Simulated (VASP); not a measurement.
# MoSe2: what moves the LDA gap besides the functional, part 2 of 2

Aim: test what besides the functional moves the gap of MoSe2. The starting structure is a cell with measured lattice constants from the literature and the atomic positions of a computed structure of the Materials Project. The atoms were first relaxed with LDA in that cell, in a run that isn't shown, and the relaxed structure is the one below.

VASP 6.6.1.

Results so far: reference 0.779 eV; cell and atoms relaxed by LDA 0.713 eV; no band path 0.882 eV.

## Step 5: Bands with a cutoff of 500 eV

Level of this step: LDA; plane waves and PAW (Mo_sv, Se) (VASP).

Against step 2 the input has ENCUT = 500.

INCAR

```
SYSTEM = MoSe2
PREC = Accurate
ENCUT = 500
EDIFF = 1E-06
NELM = 100
ISMEAR = 0
SIGMA = 0.03
LREAL = .FALSE.
ALGO = Normal
GGA = CA
NBANDS = 42
LASPH = .TRUE.
LORBIT = 11
LWAVE = .FALSE.
LCHARG = .FALSE.
KPAR = 8
```

POSCAR

```
MoSe2
1.0
    3.2875002100      0.0000000000      0.0000000000
   -1.6437501050      2.8470586968      0.0000000000
    0.0000000000      0.0000000000     12.9255000000
Mo Se
2 4
Direct
    0.3333333333      0.6666666667      0.2500000000
    0.6666666667      0.3333333333      0.7500000000
    0.6666666667      0.3333333333      0.1223857582
    0.3333333333      0.6666666667      0.6223857582
    0.6666666667      0.3333333333      0.3776142418
    0.3333333333      0.6666666667      0.8776142418
```

KPOINTS

```
Automatic mesh
0
Gamma
9 9 2
0 0 0
```

KPOINTS_OPT

```
Line mode
8
Line-mode
Reciprocal
  0.00000000   0.00000000   0.00000000 GAMMA
  0.50000000   0.00000000   0.00000000 M

  0.50000000   0.00000000   0.00000000 M
  0.33333333   0.33333333   0.00000000 K

  0.33333333   0.33333333   0.00000000 K
  0.00000000   0.00000000   0.00000000 GAMMA

  0.00000000   0.00000000   0.00000000 GAMMA
  0.00000000   0.00000000   0.50000000 A

  0.00000000   0.00000000   0.50000000 A
  0.50000000   0.00000000   0.50000000 L

  0.50000000   0.00000000   0.50000000 L
  0.33333333   0.33333333   0.50000000 H

  0.33333333   0.33333333   0.50000000 H
  0.00000000   0.00000000   0.50000000 A

  0.50000000   0.00000000   0.50000000 L
  0.50000000   0.00000000   0.00000000 M

  0.33333333   0.33333333   0.00000000 K
  0.33333333   0.33333333   0.50000000 H
```

Potentials, in the order of the species: Mo_sv and Se (LDA family, release 64).

Run with:

```bash
$ mpirun -np 8 vasp_std
```

The log of the run:

```text
[... set-up lines as in an earlier step ...]
 entering main loop
       N       E                     dE             d eps       ncg     rms          rms(c)
DAV:   1     0.429131581293E+03    0.42913E+03   -0.27169E+04  2200   0.112E+03
DAV:   2    -0.248142375905E+02   -0.45395E+03   -0.43419E+03  2332   0.313E+02
DAV:   3    -0.470380451167E+02   -0.22224E+02   -0.21831E+02  2452   0.631E+01
DAV:   4    -0.473299634089E+02   -0.29192E+00   -0.29149E+00  2326   0.720E+00
[...]
DAV:  13    -0.452435383822E+02    0.19886E-05   -0.37808E-05  2220   0.335E-02    0.240E-02
DAV:  14    -0.452435370905E+02    0.12917E-05   -0.47737E-06  1968   0.132E-02    0.178E-03
DAV:  15    -0.452435371358E+02   -0.45244E-07   -0.21825E-07  1078   0.195E-03
   1 F= -.45243537E+02 E0= -.45243537E+02  d E =-.257527E-20
 Start KPOINTS_OPT (optional k-point list driver)
k-point batch [1-24\72]
       N       E                     dE             ncg
DAV:   1    -0.124969786182E+04   -0.32243E+05     2224
DAV:   2    -0.120942711442E+05   -0.10845E+05     2334
DAV:   3    -0.125834467883E+05   -0.48918E+03     2362
DAV:   4    -0.125891506509E+05   -0.57039E+01     2368
DAV:   5    -0.125891922045E+05   -0.41554E-01     2378
DAV:   6    -0.125891927364E+05   -0.53192E-03     2382
DAV:   7    -0.125891927461E+05   -0.96562E-05     2334
DAV:   8    -0.125891927463E+05   -0.23721E-06     1714
[...]
k-point batch [49-72\72]
       N       E                     dE             ncg
DAV:   1    -0.142555684358E+04   -0.41533E+05     2208
DAV:   2    -0.121782865580E+05   -0.10753E+05     2288
DAV:   3    -0.126629996945E+05   -0.48471E+03     2370
DAV:   4    -0.126687349448E+05   -0.57353E+01     2272
DAV:   5    -0.126687747956E+05   -0.39851E-01     2342
DAV:   6    -0.126687752958E+05   -0.50026E-03     2308
DAV:   7    -0.126687753050E+05   -0.91287E-05     2186
DAV:   8    -0.126687753052E+05   -0.25928E-06     1672
```

Run time: 38 s. Hardware: 8 MPI ranks of Intel Xeon Platinum 8559C (Emerald Rapids), shared host; peak memory 2.5 GiB; 4.7 min of CPU time.

From OUTCAR (step 5):

```text
  Total       -1.9751386     -1.9751386     -0.6323127      0.0000000      0.0000000      0.0000000
  in kB      -26.1576424    -26.1576424     -8.3739993      0.0000000      0.0000000      0.0000000
  external PRESSURE =     -20.2297614 kB  Pullay stress =       0.0000000 kB

 POSITION                                       TOTAL-FORCE (eV/Angst)
 -----------------------------------------------------------------------------------
     -0.00000      1.89804      3.23137         0.000000      0.000000     -0.000000
      1.64375      0.94902      9.69412        -0.000000     -0.000000     -0.000000
      1.64375      0.94902      1.58190        -0.000000     -0.000000      0.001295
     -0.00000      1.89804      8.04465         0.000000     -0.000000      0.001295
      1.64375      0.94902      4.88085        -0.000000      0.000000     -0.001295
     -0.00000      1.89804     11.34360         0.000000     -0.000000     -0.001295
 -----------------------------------------------------------------------------------
    total drift:                                0.000000     -0.000000      0.000000

  FREE ENERGIE OF THE ION-ELECTRON SYSTEM (eV)
  ---------------------------------------------------
  free  energy   TOTEN  =       -45.2435371358 eV

  energy  without entropy=      -45.2435371358  energy(sigma->0) =      -45.24353714

[... 1 part as in an earlier step ...]

[... 2 further parts left out ...]
[key lines of the parts left out:]
E-fermi :   6.6536
```

With a cutoff of 500 eV the gap is 0.779 eV, +0.000 eV from the reference.

## Step 6: Bands with a 12×12×4 mesh

Against step 2 the input has a 12×12×4 mesh.

Edit INCAR of step 5 so:

```diff
@@ -2,3 +2,3 @@
 PREC = Accurate
-ENCUT = 500
+ENCUT = 350
 EDIFF = 1E-06
```

POSCAR is that of step 5.

KPOINTS

```
Automatic mesh
0
Gamma
12 12 4
0 0 0
```

KPOINTS_OPT is that of step 5.

Run with:

```bash
$ mpirun -np 8 vasp_std
```

The log of the run:

```text
[... set-up lines as in an earlier step ...]
 entering main loop
       N       E                     dE             d eps       ncg     rms          rms(c)
DAV:   1     0.343700920464E+03    0.34370E+03   -0.22882E+04  5404   0.852E+02
DAV:   2    -0.306258679994E+02   -0.37433E+03   -0.35869E+03  5632   0.273E+02
DAV:   3    -0.471464667241E+02   -0.16521E+02   -0.16281E+02  5750   0.528E+01
DAV:   4    -0.473216954322E+02   -0.17523E+00   -0.17506E+00  5582   0.562E+00
[...]
DAV:  12    -0.452390303128E+02    0.24250E-05   -0.43711E-05  5414   0.245E-02    0.315E-02
DAV:  13    -0.452390288754E+02    0.14374E-05   -0.38259E-05  5270   0.336E-02    0.239E-02
DAV:  14    -0.452390279680E+02    0.90732E-06   -0.46820E-06  4742   0.128E-02
   1 F= -.45239028E+02 E0= -.45239028E+02  d E =-.202003E-13
 Start KPOINTS_OPT (optional k-point list driver)
k-point batch [1-57\72]
       N       E                     dE             ncg
DAV:   1    -0.766630774761E+04   -0.61661E+05     5476
DAV:   2    -0.288757026344E+05   -0.21209E+05     5688
DAV:   3    -0.297833811977E+05   -0.90768E+03     5758
DAV:   4    -0.297930068456E+05   -0.96256E+01     5518
DAV:   5    -0.297930771190E+05   -0.70273E-01     5640
DAV:   6    -0.297930780296E+05   -0.91056E-03     5584
DAV:   7    -0.297930780454E+05   -0.15793E-04     5264
DAV:   8    -0.297930780458E+05   -0.42465E-06     4106
k-point batch [58-72\72]
       N       E                     dE             ncg
DAV:   1     0.349003140131E+05   -0.27410E+05     1500
DAV:   2     0.296094385094E+05   -0.52909E+04     1430
DAV:   3     0.293576888537E+05   -0.25175E+03     1456
DAV:   4     0.293549317478E+05   -0.27571E+01     1404
DAV:   5     0.293549144501E+05   -0.17298E-01     1426
DAV:   6     0.293549142545E+05   -0.19560E-03     1450
DAV:   7     0.293549142515E+05   -0.29814E-05     1254
DAV:   8     0.293549142514E+05   -0.12791E-06     1034
```

Run time: 34 s. Hardware: 8 MPI ranks; peak memory 2.6 GiB; 4.2 min of CPU time.

From OUTCAR (step 6):

```text
  Total       -2.2519651     -2.2519651     -0.9131692      0.0000000      0.0000000      0.0000000
  in kB      -29.8237795    -29.8237795    -12.0935080      0.0000000      0.0000000      0.0000000
  external PRESSURE =     -23.9136890 kB  Pullay stress =       0.0000000 kB

 POSITION                                       TOTAL-FORCE (eV/Angst)
 -----------------------------------------------------------------------------------
     -0.00000      1.89804      3.23137         0.000000     -0.000000      0.000000
      1.64375      0.94902      9.69412         0.000000     -0.000000      0.000000
      1.64375      0.94902      1.58190         0.000000     -0.000000      0.000165
     -0.00000      1.89804      8.04465        -0.000000      0.000000      0.000165
      1.64375      0.94902      4.88085        -0.000000     -0.000000     -0.000165
     -0.00000      1.89804     11.34360        -0.000000      0.000000     -0.000165
 -----------------------------------------------------------------------------------
    total drift:                                0.000000     -0.000000      0.000000

  FREE ENERGIE OF THE ION-ELECTRON SYSTEM (eV)
  ---------------------------------------------------
  free  energy   TOTEN  =       -45.2390279680 eV

  energy  without entropy=      -45.2390279680  energy(sigma->0) =      -45.23902797

[... 1 part as in an earlier step ...]

[... 2 further parts left out ...]
[key lines of the parts left out:]
E-fermi :   6.6072
```

With a 12×12×4 mesh the gap is 0.779 eV, +0.000 eV from the reference.

## Step 7: All runs side by side

```tsv
run	gap (eV)	change (eV)	core minutes
reference	0.779	-	3.07
cell and atoms relaxed by LDA	0.713	-0.067	3.2
no band path	0.882	0.102	1.33
a cutoff of 500 eV	0.779	0.0	5.07
a 12×12×4 mesh	0.779	0.0	4.53
```

Core minutes are wall time times ranks of the run shown, on a shared host.

## Step 8: Outcome

| Item | Value |
| --- | --- |
| reference gap | 0.779 eV |
| gap with cell and atoms relaxed by LDA | 0.713 eV |
| gap with no band path | 0.882 eV |
| gap with a cutoff of 500 eV | 0.779 eV |
| gap with a 12×12×4 mesh | 0.779 eV |

Among the runs that read a gap along the path, the one with cell and atoms relaxed by LDA moves it most, by -0.067 eV. On finer settings it changes by +0.000 eV with a cutoff of 500 eV and +0.000 eV with a 12×12×4 mesh. Read on the mesh alone, without a band path, the gap comes out +0.102 eV from the reference: such a gap is an upper bound, and here at least one band edge lies off the mesh points. The functional's own error isn't tested here. Further runs on this material are not shown.

[Lines on the potential files, build, host, timing and source positions are cut from VASP's logs without a mark.]

[Logs are printed without paths, hosts, clocks, repeated set-up lines and the standing remarks that a program may print on its own settings, such as how far it seeks lower states.]

[Hosts, paths, dates, database ids (printed as entryN), source tags and the programs' standing remarks are cut or masked in the printed files.]
